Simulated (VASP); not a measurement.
# In2Si2O7 (Fd-3m) in VASP: notebook

The runs below take In2Si2O7 through electric field gradients, with PBE, r2SCAN.

All numbers are computed with VASP 6.6.1; they aren't measurements. Logs are shortened: lines on timing, memory, paths and dates and some standing lists are left out, and cuts for length are marked.

## 1. The cell of the first run

The structure is cubic, space group Fd-3m (No. 227). The conventional cell has a = 9.413 Å, b = 9.413 Å, c = 9.413 Å, α = 90.00°, β = 90.00°, γ = 90.00°. Within 2.7 Å of In (site symmetry -3m) lie 8 O at 2.04 to 2.36 Å. Si (site symmetry -3m) has 6 O at 1.80 Å within 2.4 Å. O (site symmetry -43m) has 4 In at 2.04 Å within 2.7 Å. Within 2.5 Å of O (site symmetry 2mm) lie 2 Si at 1.80 Å and 2 In at 2.36 Å and 4 O at 2.45 Å.

## 2. Electric field gradients, PBE

INCAR reads:

```
SYSTEM = In2Si2O7
  PREC = Accurate
  ENCUT = 520
  EDIFF = 1E-8
  ISMEAR = -1
  SIGMA = 0.02
  LREAL = Auto
  LASPH = .True.
  NELM = 100
  ALGO = Fast
  ISIF = 2
  LWAVE = .False.
  LCHARG = .False.
  GGA = PE
  LEFG = .True.
  NBANDS = 93
```

KPOINTS reads:

```
Automatic mesh
0
Gamma
  5 5 5
  0 0 0
```

POSCAR reads:

```
In2Si2O7
1.0
    0.0000000000      4.7065000000      4.7065000000
    4.7065000000      0.0000000000      4.7065000000
    4.7065000000      4.7065000000      0.0000000000
In Si O
4 4 14
Direct
    0.6250000000      0.6250000000      0.6250000000
    0.1250000000      0.6250000000      0.6250000000
    0.6250000000      0.6250000000      0.1250000000
    0.6250000000      0.1250000000      0.6250000000
    0.1250000000      0.1250000000      0.1250000000
    0.6250000000      0.1250000000      0.1250000000
    0.1250000000      0.1250000000      0.6250000000
    0.1250000000      0.6250000000      0.1250000000
    0.7500000000      0.7500000000      0.7500000000
    0.5000000000      0.5000000000      0.5000000000
    0.4478000000      0.0522000000      0.0522000000
    0.8022000000      0.1978000000      0.8022000000
    0.0522000000      0.4478000000      0.4478000000
    0.1978000000      0.8022000000      0.1978000000
    0.0522000000      0.4478000000      0.0522000000
    0.8022000000      0.8022000000      0.1978000000
    0.4478000000      0.0522000000      0.4478000000
    0.1978000000      0.1978000000      0.8022000000
    0.8022000000      0.1978000000      0.1978000000
    0.0522000000      0.0522000000      0.4478000000
    0.1978000000      0.8022000000      0.8022000000
    0.4478000000      0.4478000000      0.0522000000
```

Potentials or basis: VASP PAW PBE potentials, release 64 (In_d, Si, O).

On the command line:

```sh
$ cat potpaw_PBE.64/In_d/POTCAR potpaw_PBE.64/Si/POTCAR potpaw_PBE.64/O/POTCAR > POTCAR
$ mpirun -np 1 vasp_std > vasp.out
```

OUTCAR:

```text
SYSTEM = In2Si2O7
   PREC = Accurate
   ENCUT = 520
   EDIFF = 1E-8
   ISMEAR = -1
   LREAL = Auto
   LASPH = .True.
   NELM = 100
   ISIF = 2
   GGA = PE

 ion  position               nearest neighbor table
   1  0.625  0.625  0.625-   9 2.04  10 2.04  12 2.36  13 2.36  16 2.36  17 2.36  21 2.36  22 2.36
                             4 3.33   2 3.33   3 3.33   3 3.33   6 3.33   8 3.33   4 3.33   6 3.33
   2  0.125  0.625  0.625-   9 2.04  10 2.04  13 2.36  14 2.36  15 2.36  18 2.36  20 2.36  21 2.36
                             8 3.33   1 3.33   7 3.33   3 3.33   5 3.33   8 3.33   4 3.33   5 3.33
   3  0.625  0.625  0.125-   9 2.04  10 2.04  11 2.36  14 2.36  15 2.36  16 2.36  19 2.36  22 2.36
                             8 3.33   1 3.33   6 3.33   1 3.33   2 3.33   4 3.33   4 3.33   5 3.33
   4  0.625  0.125  0.625-   9 2.04  10 2.04  11 2.36  12 2.36  17 2.36  18 2.36  19 2.36  20 2.36
                             7 3.33   1 3.33   6 3.33   3 3.33   5 3.33   6 3.33   1 3.33   2 3.33
   5  0.125  0.125  0.125-  11 1.80  14 1.80  15 1.80  18 1.80  19 1.80  20 1.80   2 3.33   4 3.33
                             2 3.33   3 3.33   3 3.33   4 3.33
   6  0.625  0.125  0.125-  11 1.80  12 1.80  16 1.80  17 1.80  19 1.80  22 1.80   3 3.33   4 3.33
                             1 3.33   4 3.33   1 3.33   3 3.33
   7  0.125  0.125  0.625-  12 1.80  13 1.80  17 1.80  18 1.80  20 1.80  21 1.80   2 3.33   4 3.33
                             1 3.33   2 3.33   1 3.33   4 3.33
   8  0.125  0.625  0.125-  13 1.80  14 1.80  15 1.80  16 1.80  21 1.80  22 1.80   2 3.33   3 3.33
                             1 3.33   2 3.33   1 3.33   3 3.33
   9  0.750  0.750  0.750-   1 2.04   2 2.04   3 2.04   4 2.04
  10  0.500  0.500  0.500-   1 2.04   2 2.04   3 2.04   4 2.04
  11  0.448  0.052  0.052-   5 1.80   6 1.80   3 2.36   4 2.36
  12  0.802  0.198  0.802-   6 1.80   7 1.80   1 2.36   4 2.36
  13  0.052  0.448  0.448-   7 1.80   8 1.80   1 2.36   2 2.36
  14  0.198  0.802  0.198-   5 1.80   8 1.80   2 2.36   3 2.36
  15  0.052  0.448  0.052-   5 1.80   8 1.80   2 2.36   3 2.36
  16  0.802  0.802  0.198-   6 1.80   8 1.80   1 2.36   3 2.36
  17  0.448  0.052  0.448-   6 1.80   7 1.80   1 2.36   4 2.36
  18  0.198  0.198  0.802-   5 1.80   7 1.80   2 2.36   4 2.36
  19  0.802  0.198  0.198-   5 1.80   6 1.80   3 2.36   4 2.36
  20  0.052  0.052  0.448-   5 1.80   7 1.80   2 2.36   4 2.36
  21  0.198  0.802  0.802-   7 1.80   8 1.80   1 2.36   2 2.36
  22  0.448  0.448  0.052-   6 1.80   8 1.80   1 2.36   3 2.36

  LATTYP: Found a face centered cubic cell.
 ALAT       =     9.4130000000

  Lattice vectors:

 A1 = (   0.0000000000,   4.7065000000,   4.7065000000)
 A2 = (   4.7065000000,   0.0000000000,   4.7065000000)
 A3 = (   4.7065000000,   4.7065000000,   0.0000000000)

Analysis of symmetry for initial positions (statically):
=====================================================================
 Subroutine PRICEL returns:
 Original cell was already a primitive cell.

 Routine SETGRP: Setting up the symmetry group for a
 face centered cubic supercell.

 Subroutine GETGRP returns: Found 48 space group operations
 (whereof 24 operations were pure point group operations)
 out of a pool of 48 trial point group operations.

The static configuration has the point symmetry T_d .
 The point group associated with its full space group is O_h .

Analysis of symmetry for dynamics (positions and initial velocities):
=====================================================================
 Subroutine PRICEL returns:
 Original cell was already a primitive cell.

 Routine SETGRP: Setting up the symmetry group for a
 face centered cubic supercell.

 Subroutine GETGRP returns: Found 48 space group operations
 (whereof 24 operations were pure point group operations)
 out of a pool of 48 trial point group operations.

The dynamic configuration has the point symmetry T_d .
 The point group associated with its full space group is O_h .

 Subroutine INISYM returns: Found 48 space group operations
 (whereof 24 operations are pure point group operations),
 and found     1 'primitive' translations

----------------------------------------------------------------------------------------

                                     Primitive cell

  volume of cell :     208.5087

  direct lattice vectors                    reciprocal lattice vectors
[... 127 lines left out ...]
   ISMEAR =    -1;   SIGMA  =   0.02  broadening in eV -4-tet -1-fermi 0-gaus
   EFERMI_NEDOS =   21; number of points for ismear=-14 and -15
   IALGO  =     68    algorithm
   IMIX   =      4    mixing-type and parameters
     AMIX     =   0.40;   BMIX     =  1.00
     AMIX_MAG =   1.60;   BMIX_MAG =  1.00
  volume/ion in A,a.u.               =       9.48        63.96
  Fermi-wavevector in a.u.,A,eV,Ry     =   1.473380  2.784284 29.536170  2.170847
  Thomas-Fermi vector in A             =   2.588280
   LORBIT       =      0    0 simple, 1 ext, 2 COOP (PROOUT), +10 PAW based schemes
   GGA     = PE    functional components
   LHFCALC =     F    Hartree Fock is set to
   AEXX    =    0.0000 exact exchange contribution
   IVDW    =     0    specifies the selected vdW correction
   LEPSILON=     F    determine dielectric tensor
   LRPA    =     F    only Hartree local field effects (RPA)
 non-spin polarized calculation
 RMM-DIIS sequential band-by-band and
  energy-cutoff  :      520.00
  volume of cell :      208.51
 maximum number of plane-waves:      5654
 NGX is ok and might be reduce to    50
   NGX = 25   NGY = 25   NGZ = 25

 number of electron     152.0000061 magnetization

 Free energy of the ion-electron system (eV)
  ---------------------------------------------------
  ext. energy  EPLUGINS =         0.00000000
  ---------------------------------------------------
  free energy    TOTEN  =      -147.55980609 eV

  energy without entropy =     -147.55980609  energy(sigma->0) =     -147.55980609

 E-fermi :   8.1437     XC(G=0): -12.0403

 val. band max:        7.6332663802   @ k =  -0.4000   0.4000   0.0000
 cond. band min:       9.8490951987   @ k =   0.0000   0.0000   0.0000
 fundamental gap:      2.2158288186
 Fermi energy:         8.1437488714

 k-point     1 :       0.0000    0.0000    0.0000
  band No.  band energies     occupation
      1     -12.7957      2.00000
      2     -12.1924      2.00000
      3     -11.2691      2.00000
      4     -10.6143      2.00000
      5     -10.6143      2.00000
      6     -10.6143      2.00000
[... 899 lines left out ...]
     87      16.5814      0.00000
     88      16.8739      0.00000
 [bands above 88 left out]

------------------------ aborting loop because EDIFF is reached ----------------------------------------

  FORCE on cell =-STRESS in cart. coord.  units (eV):
  Direction    XX          YY          ZZ          XY          YZ          ZX
  --------------------------------------------------------------------------------------
  -------------------------------------------------------------------------------------
  Total       13.1735751     13.1735751     13.1735751     -0.0000000     -0.0000000     -0.0000000
  in kB      101.2255273    101.2255273    101.2255273     -0.0000000     -0.0000000     -0.0000000
  external PRESSURE =     101.2255273 kB  Pullay stress =       0.0000000 kB

 VOLUME and BASIS-vectors are now :
 -----------------------------------------------------------------------------
  energy-cutoff  :      520.00
  volume of cell :      208.51
      direct lattice vectors                 reciprocal lattice vectors
     0.000000000  4.706500000  4.706500000    -0.106236057  0.106236057  0.106236057
     4.706500000  0.000000000  4.706500000     0.106236057 -0.106236057  0.106236057
     4.706500000  4.706500000  0.000000000     0.106236057  0.106236057 -0.106236057

 POSITION                                       TOTAL-FORCE (eV/Angst)
 -----------------------------------------------------------------------------------
      5.88312      5.88312      5.88312        -0.000000     -0.000000     -0.000000
      5.88312      3.52987      3.52987        -0.000000     -0.000000     -0.000000
      3.52987      3.52987      5.88312        -0.000000     -0.000000      0.000000
      3.52987      5.88312      3.52987        -0.000000     -0.000000      0.000000
      1.17663      1.17663      1.17663        -0.000000     -0.000000     -0.000000
      1.17663      3.52987      3.52987        -0.000000     -0.000000     -0.000000
[... 14 lines left out ...]
      7.55111      4.70650      4.70650         0.322992     -0.000000     -0.000000
      2.35325      2.35325      4.21514        -0.000000     -0.000000     -0.322992
 -----------------------------------------------------------------------------------
    total drift:                                0.000000      0.000000      0.000000

  FREE ENERGIE OF THE ION-ELECTRON SYSTEM (eV)
  ---------------------------------------------------
  free  energy   TOTEN  =      -147.5598060946 eV

  energy  without entropy=     -147.5598060946  energy(sigma->0) =     -147.55980609

 Electric field gradients (V/A^2)
---------------------------------------------------------------------
 ion       V_xx      V_yy      V_zz      V_xy      V_xz      V_yz
---------------------------------------------------------------------
   1      -0.000    -0.000    -0.000   -79.775   -79.775   -79.775
   2       0.001    -0.000    -0.000    79.770    79.770   -79.775
   3      -0.000    -0.000     0.001   -79.775    79.770    79.770
   4      -0.000     0.001    -0.000    79.770   -79.775    79.770
   5       0.000     0.000    -0.000     0.472     0.472     0.472
   6      -0.001     0.000     0.000    -0.474    -0.474     0.472
[... 14 lines left out ...]
  21       1.170    -0.585    -0.585     0.002     0.002   -51.421
  22      -0.585    -0.585     1.170   -51.421     0.002     0.002
---------------------------------------------------------------------

 Electric field gradients after diagonalization (V/A^2)
 (convention: |V_zz| > |V_xx| > |V_yy|)
----------------------------------------------------------------------
 ion       V_xx      V_yy      V_zz     asymmetry (V_yy - V_xx)/ V_zz
----------------------------------------------------------------------
   1      79.775    79.775  -159.550       0.000
   2      79.774    79.769  -159.543       0.000
   3      79.774    79.769  -159.543       0.000
   4      79.774    79.769  -159.543       0.000
   5      -0.472    -0.472     0.945       0.000
   6      -0.475    -0.471     0.946       0.004
[... 14 lines left out ...]
  21      50.836     1.170   -52.006       0.955
  22      50.836     1.170   -52.006       0.955
----------------------------------------------------------------------

           NMR quadrupolar parameters

 Cq : quadrupolar parameter    Cq=e*Q*V_zz/h
 eta: asymmetry parameters     (V_yy - V_xx)/ V_zz
 Q  : nuclear electric quadrupole moment in mb (millibarn)
----------------------------------------------------------------------
 ion       Cq(MHz)       eta       Q (mb)
----------------------------------------------------------------------
   1      -0.386       0.000       1.000
   2      -0.386       0.000       1.000
   3      -0.386       0.000       1.000
   4      -0.386       0.000       1.000
   5       0.002       0.000       1.000
   6       0.002       0.004       1.000
[... 14 lines left out ...]
  21      -0.126       0.955       1.000
  22      -0.126       0.955       1.000
----------------------------------------------------------------------
```

Wall time 7 min (1 thread of Intel Xeon 6975P-C (Granite Rapids), shared host); peak memory 0.43 GiB.

Results:

- Free energy: -147.5598 eV
- Pressure: 10.1 GPa
- Largest force: 0.323 eV/Å
- Band gap on the k mesh: 2.22 eV (least direct gap 2.66 eV)
- Largest electric field gradient by atom: In -159.6, -159.5 (each value once); Si +0.9; O +0.0, -52.0 (each value once) V/Å²

Forces on the atoms (eV/Å):
```
In   0.000  0.000  0.000
In   0.000  0.000  0.000
In   0.000  0.000  0.000
In   0.000  0.000  0.000
Si   0.000  0.000  0.000
Si   0.000  0.000  0.000
Si   0.000  0.000  0.000
Si   0.000  0.000  0.000
O    0.000  0.000  0.000
O    0.000  0.000  0.000
O    0.323  0.000  0.000
O    0.000  0.323  0.000
O   -0.323  0.000  0.000
O    0.000 -0.323  0.000
O    0.000  0.323  0.000
O    0.000  0.000  0.323
O    0.000 -0.323  0.000
O    0.000  0.000 -0.323
O   -0.323  0.000  0.000
O    0.000  0.000  0.323
O    0.323  0.000  0.000
O    0.000  0.000 -0.323
```

Electric field gradients, principal values (V/Å²):
```
atom   least  middle  greatest (by size)
1 In  79.775  79.775            -159.550
2 In  79.769  79.774            -159.543
3 In  79.769  79.774            -159.543
4 In  79.769  79.774            -159.543
5 Si  -0.472  -0.472               0.945
6 Si  -0.471  -0.475               0.946
7 Si  -0.471  -0.475               0.946
8 Si  -0.471  -0.475               0.946
 9 O  -0.002  -0.002               0.005
10 O  -0.002  -0.002               0.005
11 O   1.170  50.838             -52.008
12 O   1.170  50.836             -52.006
13 O   1.170  50.836             -52.006
14 O   1.170  50.838             -52.008
15 O   1.170  50.838             -52.008
16 O   1.170  50.836             -52.006
17 O   1.170  50.836             -52.006
18 O   1.170  50.838             -52.008
19 O   1.170  50.838             -52.008
20 O   1.170  50.838             -52.008
21 O   1.170  50.836             -52.006
22 O   1.170  50.836             -52.006
```

Caveat: the cell stands under pressure; without QUAD_EFG the Cq values of the log hold for a quadrupole moment of 1 mb, not for the nuclei; spin-orbit coupling is left out, which moves the levels of the heavy elements; an odd mesh through Γ misses points on the zone boundary, where band edges can lie.

(Continued in part 2 of 2.)
